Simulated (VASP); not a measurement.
# Ga2Cu (P4/mmm) in VASP: further runs

The runs below take Ga2Cu through single point, with PBEsol.

Everything below comes from runs of VASP 6.6.1. Logs are shortened: lines on timing, memory, paths and dates and some standing lists are left out, and cuts for length are marked.

### 1 The cell of the first run

Symmetry: P4/mmm, No. 123, tetragonal system. Conventional cell: a = 2.762 Å, b = 2.762 Å, c = 5.801 Å, α = 90.00°, β = 90.00°, γ = 90.00°. Ga (site symmetry 4mm) has 6 Ga at 2.49 to 3.31 Å and 4 Cu at 2.56 Å within 3.4 Å. Cu (site symmetry 4/mmm) has 8 Ga at 2.56 Å and 4 Cu at 2.76 Å within 3.4 Å.

### 2 Single point, PBEsol (biaxial strain in the a-b plane: -1.5 %, then relaxed in part)

INCAR

```
PREC     = Accurate       # precision mode
ENCUT    = 520            # plane-wave cutoff, eV
EDIFF    = 1E-6           # SCF threshold, eV
ISMEAR   = 0              # smearing method
SIGMA    = 0.1            # smearing width, eV
LREAL    = False          # projectors in reciprocal space
LASPH    = True           # aspherical terms in the spheres
NELM     = 100            # most SCF steps
ALGO     = Fast           # electronic algorithm
ISIF     = 2              # what is computed and relaxed
LWAVE    = False          # write WAVECAR
LCHARG   = False          # write CHGCAR
GGA      = PS             # functional
NBANDS   = 26             # bands
```

KPOINTS

```
regular mesh
0
Gamma
  16 16 8
```

POSCAR

```
Ga2Cu
1.0
    2.7619971664      0.0000000000      0.0000000000
    0.0000000000      2.7619971664      0.0000000000
    0.0000000000      0.0000000000      5.8011871059
Ga Cu
2 1
Direct
    0.5000000000      0.5000000000      0.2857146412
    0.5000000000      0.5000000000      0.7142853588
    0.0000000000      0.0000000000      0.0000000000
```

Potentials or basis: VASP PAW PBE potentials, release 64 (Ga_d, Cu).

On the command line:

```console
$ cat potpaw_PBE.64/Ga_d/POTCAR potpaw_PBE.64/Cu/POTCAR > POTCAR
$ mpirun -np 1 vasp_std > vasp.out
```

OUTCAR:

```text
PREC = Accurate
   ENCUT = 520
   EDIFF = 1E-6
   ISMEAR = 0
   LREAL = False
   LASPH = True
   NELM = 100
   ISIF = 2
   GGA = PS

 ion  position               nearest neighbor table
   1  0.500  0.500  0.286-   2 2.49   3 2.56   3 2.56   3 2.56   3 2.56
   2  0.500  0.500  0.714-   1 2.49   3 2.56   3 2.56   3 2.56   3 2.56
   3  0.000  0.000  0.000-   1 2.56   2 2.56   1 2.56   2 2.56   1 2.56   2 2.56   1 2.56   2 2.56

  LATTYP: Found a simple tetragonal cell.
 ALAT       =     2.7619971664
 C/A-ratio  =     2.1003595429

  Lattice vectors:

 A1 = (   2.7619971664,   0.0000000000,   0.0000000000)
 A2 = (   0.0000000000,   2.7619971664,   0.0000000000)
 A3 = (   0.0000000000,   0.0000000000,   5.8011871059)

Analysis of symmetry for initial positions (statically):
=====================================================================
 Subroutine PRICEL returns:
 Original cell was already a primitive cell.

 Routine SETGRP: Setting up the symmetry group for a
 simple tetragonal supercell.

 Subroutine GETGRP returns: Found 16 space group operations
 (whereof 16 operations were pure point group operations)
 out of a pool of 16 trial point group operations.

The static configuration has the point symmetry D_4h.

Analysis of symmetry for dynamics (positions and initial velocities):
=====================================================================
 Subroutine PRICEL returns:
 Original cell was already a primitive cell.

 Routine SETGRP: Setting up the symmetry group for a
 simple tetragonal supercell.

 Subroutine GETGRP returns: Found 16 space group operations
 (whereof 16 operations were pure point group operations)
 out of a pool of 16 trial point group operations.

The dynamic configuration has the point symmetry D_4h.

 Subroutine INISYM returns: Found 16 space group operations
 (whereof 16 operations are pure point group operations),
 and found     1 'primitive' translations

----------------------------------------------------------------------------------------

                                     Primitive cell

  volume of cell :      44.2551

  direct lattice vectors                    reciprocal lattice vectors
     2.761997166  0.000000000  0.000000000     0.362056852  0.000000000  0.000000000
     0.000000000  2.761997166  0.000000000     0.000000000  0.362056852  0.000000000
     0.000000000  0.000000000  5.801187106     0.000000000  0.000000000  0.172378512
[... 72 lines left out ...]
   dimension x,y,z NGXF=    48 NGYF=   48 NGZF=   96
   ions per type =               2   1
   NGX,Y,Z   is equivalent  to a cutoff of  14.45, 14.45, 13.76 a.u.
   NGXF,Y,Z  is equivalent  to a cutoff of  28.89, 28.89, 27.51 a.u.
 SYSTEM =  unknown system
   PREC   = accura    normal or accurate (medium, high low for compatibility)
   ISTART =      0    job   : 0-new  1-cont  2-samecut
   ICHARG =      2    charge: 1-file 2-atom 10-const
   ISPIN  =      1    spin polarized calculation?
   LNONCOLLINEAR =      F non collinear calculations
   LSORBIT =      F    spin-orbit coupling
   LASPH  =      T    aspherical Exc in radial PAW
   ENCUT  =  520.0 eV  38.22 Ry    6.18 a.u.   5.14  5.14 10.79*2*pi/ulx,y,z
   NELM   =    100;   NELMIN=  2; NELMDL= -5     # of ELM steps
   EDIFF  = 0.1E-05   stopping-criterion for ELM
   LREAL  =      F    real-space projection
[... 7 lines left out ...]
   TEBEG  =    0.0;   TEEND  =   0.0 temperature during run
   PSTRESS=    0.0 pullay stress
   NELECT =      37.0000    total number of electrons
   NUPDOWN=      -1.0000    fix difference up-down
   EMIN   =  10.00;   EMAX   =-10.00  energy-range for DOS
   EFERMI =   0.00;   METHOD = LEGACY
   ISMEAR =     0;   SIGMA  =   0.10  broadening in eV -4-tet -1-fermi 0-gaus
   EFERMI_NEDOS =   21; number of points for ismear=-14 and -15
   IALGO  =     68    algorithm
   IMIX   =      4    mixing-type and parameters
     AMIX     =   0.40;   BMIX     =  1.00
     AMIX_MAG =   1.60;   BMIX_MAG =  1.00
  volume/ion in A,a.u.               =      14.75        99.55
  Fermi-wavevector in a.u.,A,eV,Ry     =   1.542248  2.914427 32.361862  2.378530
  Thomas-Fermi vector in A             =   2.648080
   LORBIT       =      0    0 simple, 1 ext, 2 COOP (PROOUT), +10 PAW based schemes
   GGA     = PS    functional components
   LHFCALC =     F    Hartree Fock is set to
   AEXX    =    0.0000 exact exchange contribution
   IVDW    =     0    specifies the selected vdW correction
   LEPSILON=     F    determine dielectric tensor
   LRPA    =     F    only Hartree local field effects (RPA)
 non-spin polarized calculation
 RMM-DIIS sequential band-by-band and
 Gauss-broadening in eV      SIGMA  =   0.10
  energy-cutoff  :      520.00
  volume of cell :       44.26
 maximum number of plane-waves:      1208
 NGX is ok and might be reduce to    24
   NGX = 11   NGY = 11   NGZ = 21

 number of electron      37.0000000 magnetization

 Free energy of the ion-electron system (eV)
  ---------------------------------------------------
  ext. energy  EPLUGINS =         0.00000000
  ---------------------------------------------------
  free energy    TOTEN  =       -11.31135722 eV

  energy without entropy =      -11.30541872  energy(sigma->0) =      -11.30838797

 E-fermi :   7.0884     XC(G=0): -12.1284

 val. band max:        7.0771413960   @ k =   0.4375   0.3125   0.2500
 cond. band min:       7.0905135071   @ k =   0.5000   0.3750   0.0000
 fundamental gap:      0.0133721111
 Fermi energy:         7.0883903925

 k-point     1 :       0.0000    0.0000    0.0000
  band No.  band energies     occupation
      1      -8.1833      2.00000
      2      -8.1809      2.00000
      3      -8.1313      2.00000
      4      -7.8416      2.00000
      5      -7.8416      2.00000
      6      -7.8315      2.00000
[... 685 lines left out ...]
     25      19.0912      0.00000
     26      19.1938      0.00000

 [... further k-points ...]
[... 5 lines left out ...]
  --------------------------------------------------------------------------------------
  -------------------------------------------------------------------------------------
  Total        0.7336671      0.7336671      0.1016913      0.0000000      0.0000000     -0.0000000
  in kB       26.5611128     26.5611128      3.6815517      0.0000000      0.0000000     -0.0000000
  external PRESSURE =      18.9345924 kB  Pullay stress =       0.0000000 kB

 VOLUME and BASIS-vectors are now :
 -----------------------------------------------------------------------------
  energy-cutoff  :      520.00
  volume of cell :       44.26
      direct lattice vectors                 reciprocal lattice vectors
     2.761997166  0.000000000  0.000000000     0.362056852  0.000000000  0.000000000
     0.000000000  2.761997166  0.000000000     0.000000000  0.362056852  0.000000000
     0.000000000  0.000000000  5.801187106     0.000000000  0.000000000  0.172378512

 POSITION                                       TOTAL-FORCE (eV/Angst)
 -----------------------------------------------------------------------------------
      1.38100      1.38100      1.65748        -0.000000      0.000000      0.019105
      1.38100      1.38100      4.14370         0.000000      0.000000     -0.019105
      0.00000      0.00000      0.00000        -0.000000     -0.000000      0.000000
 -----------------------------------------------------------------------------------
    total drift:                                0.000000     -0.000000      0.000000

  FREE ENERGIE OF THE ION-ELECTRON SYSTEM (eV)
  ---------------------------------------------------
  free  energy   TOTEN  =       -11.3113572153 eV

  energy  without entropy=      -11.3054187225  energy(sigma->0) =      -11.30838797
```

OSZICAR:

```text
N       E                     dE             d eps       ncg     rms          rms(c)
DAV:   1     0.231481809101E+03    0.23148E+03   -0.17535E+04 12644   0.272E+03
DAV:   2     0.101937075499E+02   -0.22129E+03   -0.21346E+03 11870   0.443E+02
DAV:   3    -0.128502004979E+02   -0.23044E+02   -0.22682E+02 13492   0.135E+02
DAV:   4    -0.133009849176E+02   -0.45078E+00   -0.44942E+00 14374   0.206E+01
DAV:   5    -0.133133882290E+02   -0.12403E-01   -0.12400E-01 15608   0.350E+00    0.127E+01
RMM:   6    -0.147989023699E+02   -0.14855E+01   -0.27527E+01 15131   0.535E+01    0.111E+01
RMM:   7    -0.113833078134E+02    0.34156E+01   -0.74784E+00 13557   0.296E+01    0.136E+00
RMM:   8    -0.113297013667E+02    0.53606E-01   -0.75409E-01 14563   0.975E+00    0.136E+00
RMM:   9    -0.113135800618E+02    0.16121E-01   -0.62214E-02 15841   0.252E+00    0.444E-01
RMM:  10    -0.113110355870E+02    0.25445E-02   -0.13393E-02 15972   0.108E+00    0.399E-02
RMM:  11    -0.113113143162E+02   -0.27873E-03   -0.34100E-03 18578   0.325E-01    0.259E-02
RMM:  12    -0.113113491112E+02   -0.34795E-04   -0.48348E-04 17593   0.157E-01    0.196E-02
RMM:  13    -0.113113547822E+02   -0.56711E-05   -0.14625E-04 17190   0.846E-02    0.409E-03
RMM:  14    -0.113113567842E+02   -0.20020E-05   -0.28115E-05 15229   0.333E-02    0.254E-03
RMM:  15    -0.113113572153E+02   -0.43104E-06   -0.47631E-06 12831   0.186E-02
   1 F= -.11311357E+02 E0= -.11308388E+02  d E =-.593849E-02
```

stdout:

```text
POSCAR found type information on POSCAR GaCu
 POSCAR found :  2 types and       3 ions
 scaLAPACK will be used
 -----------------------------------------------------------------------------
|                                                                             |
|                                                                             |
|     You enforced a specific xc type in the INCAR file but a different       |
|     I HOPE YOU KNOW WHAT YOU ARE DOING!                                     |
|                                                                             |
 -----------------------------------------------------------------------------

 LDA part: xc-table for (Slater+PW92), standard interpolation
 POSCAR, INCAR and KPOINTS ok, starting setup
 FFT: planning ... GRIDC
 FFT: planning ... GRID_SOFT
 FFT: planning ... GRID
 WAVECAR not read
 entering main loop
WARNING in EDDRMM: call to ZHEGV failed, returncode =   6  3     24
```

Wall time 5.7 min (1 thread of Intel Xeon Platinum 8488C (Sapphire Rapids), shared host); peak memory 0.35 GiB.

Results:

```yaml
Free_energy: -11.3114 eV
Pressure: 1.9 GPa
Largest_force: 0.019 eV/Å
Band_gap_on_the_k_mesh: zero (an odd number of electrons rules out a gap without spin polarisation)
```

Forces on the atoms (eV/Å):
```
Ga   0.000  0.000  0.019
Ga   0.000  0.000 -0.019
Cu   0.000  0.000  0.000
```

Caveat: the cell differs from its parent crystal (biaxial strain in the a-b plane: -1.5 %, then relaxed in part); the PAW data sets were made with another functional, which shifts forces and pressure a little.

### 3 Single point, PBEsol (biaxial strain in the a-b plane: -1.5 %)

INCAR

```
SYSTEM = Ga2Cu
  PREC = Accurate
  ENCUT = 520
  EDIFF = 1E-7
  ISMEAR = 0
  SIGMA = 0.1
  LREAL = .False.
  LASPH = .True.
  NELM = 100
  ALGO = Fast
  ISIF = 2
  LWAVE = .False.
  LCHARG = .True.
  GGA = PS
  LELF = .True.
  LVHAR = .True.
  NBANDS = 26
```

KPOINTS

```
Automatic mesh
0
Gamma
  16 16 8
  0 0 0
```

POSCAR

```
Ga2Cu
1.0
    2.7619971664      0.0000000000      0.0000000000
    0.0000000000      2.7619971664      0.0000000000
    0.0000000000      0.0000000000      5.7942487157
Ga Cu
2 1
Direct
    0.5000000000      0.5000000000      0.2832685593
    0.5000000000      0.5000000000      0.7167314407
    0.0000000000      0.0000000000      0.0000000000
```

Potentials or basis: VASP PAW PBE potentials, release 64 (Ga_d, Cu).

On the command line:

```console
$ cat potpaw_PBE.64/Ga_d/POTCAR potpaw_PBE.64/Cu/POTCAR > POTCAR
$ mpirun -np 1 vasp_std > vasp.out
```

It took 6.4 min on 1 thread of Intel Xeon Platinum 8488C (Sapphire Rapids), shared host; peak memory 0.35 GiB.

Results (log left out):

```yaml
Free_energy: -11.3079 eV
Pressure: 2.4 GPa
Largest_force: 0.213 eV/Å
Band_gap_on_the_k_mesh: zero (an odd number of electrons rules out a gap without spin polarisation)
```

Forces in eV/Å, atoms in the order of the input:
```
Ga   0.000  0.000  0.213
Ga   0.000  0.000 -0.213
Cu   0.000  0.000  0.000
```

Stress tensor (GPa, compression positive):
```
3.42 0.00 0.00
0.00 3.42 0.00
0.00 0.00 0.35
```

Levels at points of the mesh, in eV from the Fermi level:
```tsv
k point	band 14	band 15	band 16	band 17	band 18	band 19	band 20	band 21	band 22	band 23
(0.00, 0.00, 0.00)	-4.49	-3.59	-3.59	-3.54	-3.21	5.81	7.00	7.00	9.25	11.01
(0.50, 0.00, 0.00)	-4.22	-3.68	-3.46	-2.57	-2.53	-2.46	-0.80	2.00	10.37	11.32
(0.50, 0.50, 0.00)	-3.62	-2.82	-2.23	-2.23	-1.44	1.71	2.51	2.52	2.52	3.26
(0.00, 0.00, 0.50)	-4.49	-3.59	-3.59	-3.21	-1.71	0.65	8.01	8.01	8.77	8.77
(0.50, 0.00, 0.50)	-4.38	-4.11	-3.68	-3.59	-3.46	-2.16	3.60	3.77	5.89	6.02
(0.50, 0.50, 0.50)	-3.60	-2.82	-1.80	-1.27	-1.27	0.33	0.33	1.19	3.09	3.40
```

Caveat: the cell differs from its parent crystal (biaxial strain in the a-b plane: -1.5 %); the PAW data sets were made with another functional, which shifts forces and pressure a little.
